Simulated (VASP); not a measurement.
# ScAu2 (I4/mmm) in VASP: notebook

ScAu2 is run at these levels: PBEsol; tasks: single point.

Program: VASP 6.6.1. These are calculated values, not measurements. Logs are shortened: lines on timing, memory, paths and dates and some standing lists are left out, and cuts for length are marked.

### Step 1. The cell of the first run

It takes space group I4/mmm (No. 139, tetragonal). Conventional cell: a = 3.521 Å, b = 3.521 Å, c = 8.697 Å, α = 90.00°, β = 90.00°, γ = 90.00°. Sc (site symmetry 4/mmm) has 10 Au at 2.87 to 2.93 Å and 4 Sc at 3.52 Å within 3.8 Å. Au (site symmetry 4mm) has 9 Au at 2.85 to 3.52 Å and 5 Sc at 2.87 to 2.93 Å within 3.7 Å.

### Step 2. Single point, PBEsol

Contents of INCAR:

```
PREC = Accurate ; ENCUT = 520
EDIFF = 1E-6 ; ISMEAR = 0
SIGMA = 0.1 ; LREAL = F
LASPH = T ; NELM = 100
ALGO = Normal ; ISIF = 2
LWAVE = F ; LCHARG = T
GGA = PS ; LELF = T
LVHAR = T ; NBANDS = 24
```

Contents of KPOINTS:

```
regular mesh
0
Gamma
  16 16 16
```

Contents of POSCAR:

```
ScAu2
1.0
   -1.7606053839      1.7606053839      4.3483547202
    1.7606053839     -1.7606053839      4.3483547202
    1.7606053839      1.7606053839     -4.3483547202
Sc Au
1 2
Direct
    0.0000000000      0.0000000000      0.0000000000
    0.6636079885      0.6636079885      0.0000000000
    0.3363920115      0.3363920115      0.0000000000
```

Potentials or basis: VASP PAW PBE potentials, release 64 (Sc_sv, Au).

Command:

```
$ cat potpaw_PBE.64/Sc_sv/POTCAR potpaw_PBE.64/Au/POTCAR > POTCAR
$ mpirun -np 1 vasp_std > vasp.out
```

OUTCAR:

```text
PREC = Accurate
   ENCUT = 520
   EDIFF = 1E-6
   ISMEAR = 0
   LREAL = F
   LASPH = T
   NELM = 100
   ISIF = 2
   GGA = PS

 ion  position               nearest neighbor table
   1  0.000  0.000  0.000-   2 2.87   2 2.87   2 2.87   3 2.87   2 2.87   3 2.87   3 2.87   3 2.87
                             2 2.93   3 2.93
   2  0.664  0.664  0.000-   3 2.85   1 2.87   1 2.87   1 2.87   1 2.87   3 2.91   3 2.91   3 2.91
                             3 2.91   1 2.93
   3  0.336  0.336  0.000-   2 2.85   1 2.87   1 2.87   1 2.87   1 2.87   2 2.91   2 2.91   2 2.91
                             2 2.91   1 2.93

  LATTYP: Found a body centered tetragonal cell.
 ALAT       =     3.5212107678
 C/A-ratio  =     2.4698065563

  Lattice vectors:

 A1 = (  -1.7606053839,   1.7606053839,   4.3483547202)
 A2 = (   1.7606053839,  -1.7606053839,   4.3483547202)
 A3 = (   1.7606053839,   1.7606053839,  -4.3483547202)

Analysis of symmetry for initial positions (statically):
=====================================================================
 Subroutine PRICEL returns:
 Original cell was already a primitive cell.

 Routine SETGRP: Setting up the symmetry group for a
 body centered tetragonal supercell.

 Subroutine GETGRP returns: Found 16 space group operations
 (whereof 16 operations were pure point group operations)
 out of a pool of 16 trial point group operations.

The static configuration has the point symmetry D_4h.

Analysis of symmetry for dynamics (positions and initial velocities):
=====================================================================
 Subroutine PRICEL returns:
 Original cell was already a primitive cell.

 Routine SETGRP: Setting up the symmetry group for a
 body centered tetragonal supercell.

 Subroutine GETGRP returns: Found 16 space group operations
 (whereof 16 operations were pure point group operations)
 out of a pool of 16 trial point group operations.

The dynamic configuration has the point symmetry D_4h.

 Subroutine INISYM returns: Found 16 space group operations
 (whereof 16 operations are pure point group operations),
 and found     1 'primitive' translations

----------------------------------------------------------------------------------------

                                     Primitive cell

  volume of cell :      53.9149

[... 81 lines left out ...]
   PREC   = accura    normal or accurate (medium, high low for compatibility)
   ISTART =      0    job   : 0-new  1-cont  2-samecut
   ICHARG =      2    charge: 1-file 2-atom 10-const
   ISPIN  =      1    spin polarized calculation?
   LNONCOLLINEAR =      F non collinear calculations
   LSORBIT =      F    spin-orbit coupling
   LASPH  =      T    aspherical Exc in radial PAW
   ENCUT  =  520.0 eV  38.22 Ry    6.18 a.u.   9.32  9.32  9.32*2*pi/ulx,y,z
   NELM   =    100;   NELMIN=  2; NELMDL= -5     # of ELM steps
   EDIFF  = 0.1E-05   stopping-criterion for ELM
   LREAL  =      F    real-space projection
   EDIFFG = 0.1E-04   stopping-criterion for IOM
   NSW    =      0    number of steps for IOM
   IBRION =     -1    ionic relax: 0-MD 1-quasi-New 2-CG
   NFREE  =      0    steps in history (QN), initial steepest desc. (CG)
   ISIF   =      2    stress and relaxation
   ISYM   =      2    0-nonsym 1-usesym 2-fastsym
   POTIM  = 0.5000    time-step for ionic-motion
   TEBEG  =    0.0;   TEEND  =   0.0 temperature during run
   PSTRESS=    0.0 pullay stress
   NELECT =      33.0000    total number of electrons
   NUPDOWN=      -1.0000    fix difference up-down
   EMIN   =  10.00;   EMAX   =-10.00  energy-range for DOS
   EFERMI =   0.00;   METHOD = LEGACY
   ISMEAR =     0;   SIGMA  =   0.10  broadening in eV -4-tet -1-fermi 0-gaus
   EFERMI_NEDOS =   21; number of points for ismear=-14 and -15
   IALGO  =     38    algorithm
   IMIX   =      4    mixing-type and parameters
     AMIX     =   0.40;   BMIX     =  1.00
     AMIX_MAG =   1.60;   BMIX_MAG =  1.00
  volume/ion in A,a.u.               =      17.97       121.28
  Fermi-wavevector in a.u.,A,eV,Ry     =   1.389984  2.626689 26.287212  1.932056
  Thomas-Fermi vector in A             =   2.513963
   LORBIT       =      0    0 simple, 1 ext, 2 COOP (PROOUT), +10 PAW based schemes
   GGA     = PS    functional components
   LHFCALC =     F    Hartree Fock is set to
   AEXX    =    0.0000 exact exchange contribution
   IVDW    =     0    specifies the selected vdW correction
   LEPSILON=     F    determine dielectric tensor
   LRPA    =     F    only Hartree local field effects (RPA)
 non-spin polarized calculation
 Gauss-broadening in eV      SIGMA  =   0.10
  energy-cutoff  :      520.00
  volume of cell :       53.91
 maximum number of plane-waves:      1493
 NGX is ok and might be reduce to    40
   NGX = 19   NGY = 19   NGZ = 19

 number of electron      33.0000000 magnetization

 Free energy of the ion-electron system (eV)
  ---------------------------------------------------
  ext. energy  EPLUGINS =         0.00000000
  ---------------------------------------------------
  free energy    TOTEN  =       -17.00504911 eV

  energy without entropy =      -17.00005324  energy(sigma->0) =      -17.00255117

 E-fermi :   7.9165     XC(G=0): -12.1692

 val. band max:        7.9143947741   @ k =   0.3750   0.1250   0.0000
 cond. band min:       7.9385415244   @ k =   0.4375   0.0625   0.0625
 fundamental gap:      0.0241467503
 Fermi energy:         7.9164932028

 k-point     1 :       0.0000    0.0000    0.0000
  band No.  band energies     occupation
      1     -41.5767      2.00000
      2     -20.2971      2.00000
      3     -20.2651      2.00000
      4     -20.2651      2.00000
      5      -0.9230      2.00000
      6       2.0400      2.00000
[... 637 lines left out ...]
     23      16.0204      0.00000
     24      17.1547      0.00000

 [... further k-points ...]
[... 5 lines left out ...]
  --------------------------------------------------------------------------------------
  -------------------------------------------------------------------------------------
  Total       -0.3577193     -0.3577193     -0.3652132      0.0000000      0.0000000     -0.0000000
  in kB      -10.6302602    -10.6302602    -10.8529545      0.0000000      0.0000000     -0.0000000
  external PRESSURE =     -10.7044917 kB  Pullay stress =       0.0000000 kB

 VOLUME and BASIS-vectors are now :
 -----------------------------------------------------------------------------
  energy-cutoff  :      520.00
  volume of cell :       53.91
      direct lattice vectors                 reciprocal lattice vectors
    -1.760605384  1.760605384  4.348354720     0.000000000  0.283993224  0.114986019
     1.760605384 -1.760605384  4.348354720     0.283993224  0.000000000  0.114986019
     1.760605384  1.760605384 -4.348354720     0.283993224  0.283993224  0.000000000

 POSITION                                       TOTAL-FORCE (eV/Angst)
 -----------------------------------------------------------------------------------
      0.00000      0.00000      0.00000        -0.000000     -0.000000      0.000000
      0.00000      0.00000      5.77121         0.000000      0.000000      0.007042
      0.00000      0.00000      2.92550        -0.000000     -0.000000     -0.007042
 -----------------------------------------------------------------------------------
    total drift:                                0.000000      0.000000     -0.000000

  FREE ENERGIE OF THE ION-ELECTRON SYSTEM (eV)
  ---------------------------------------------------
  free  energy   TOTEN  =       -17.0050491054 eV

  energy  without entropy=      -17.0000532440  energy(sigma->0) =      -17.00255117
```

OSZICAR:

```text
N       E                     dE             d eps       ncg     rms          rms(c)
DAV:   1     0.283586969207E+03    0.28359E+03   -0.14954E+04 16776   0.142E+03
DAV:   2    -0.231365728648E+01   -0.28590E+03   -0.26759E+03 17080   0.395E+02
DAV:   3    -0.185587944207E+02   -0.16245E+02   -0.14755E+02 22736   0.913E+01
DAV:   4    -0.189269486213E+02   -0.36815E+00   -0.36711E+00 20760   0.145E+01
DAV:   5    -0.189337005314E+02   -0.67519E-02   -0.67515E-02 22664   0.179E+00    0.123E+01
DAV:   6    -0.172339434445E+02    0.16998E+01   -0.37577E+00 20248   0.168E+01    0.564E+00
DAV:   7    -0.170292785508E+02    0.20466E+00   -0.69831E-01 24488   0.894E+00    0.245E+00
DAV:   8    -0.170106831197E+02    0.18595E-01   -0.41291E-02 24960   0.228E+00    0.162E+00
DAV:   9    -0.170052506837E+02    0.54324E-02   -0.62306E-03 20088   0.632E-01    0.202E-01
DAV:  10    -0.170050451166E+02    0.20557E-03   -0.29876E-04 23136   0.184E-01    0.278E-02
DAV:  11    -0.170050489025E+02   -0.37858E-05   -0.19071E-05 21128   0.358E-02    0.377E-03
DAV:  12    -0.170050491054E+02   -0.20290E-06   -0.62727E-07 12400   0.623E-03
   1 F= -.17005049E+02 E0= -.17002551E+02  d E =-.499586E-02
```

It took 4 min on 1 thread of Intel Xeon 6975P-C (Granite Rapids), shared host; peak memory 0.57 GiB.

What came out:

```yaml
Free_energy: -17.0050 eV
Pressure: -1.1 GPa
Largest_force: 0.007 eV/Å
Band_gap_on_the_k_mesh: zero (an odd number of electrons rules out a gap without spin polarisation)
```

Forces on the atoms (eV/Å):
```
Sc   0.000  0.000  0.000
Au   0.000  0.000  0.007
Au   0.000  0.000 -0.007
```

Caveat: the PAW data sets were made with another functional, which shifts forces and pressure a little; spin-orbit coupling is left out, which moves the levels of the heavy elements.

(Continued in part 2 of 2.)

The gap in the log of VASP goes by the Fermi energy; the results here count the filled bands.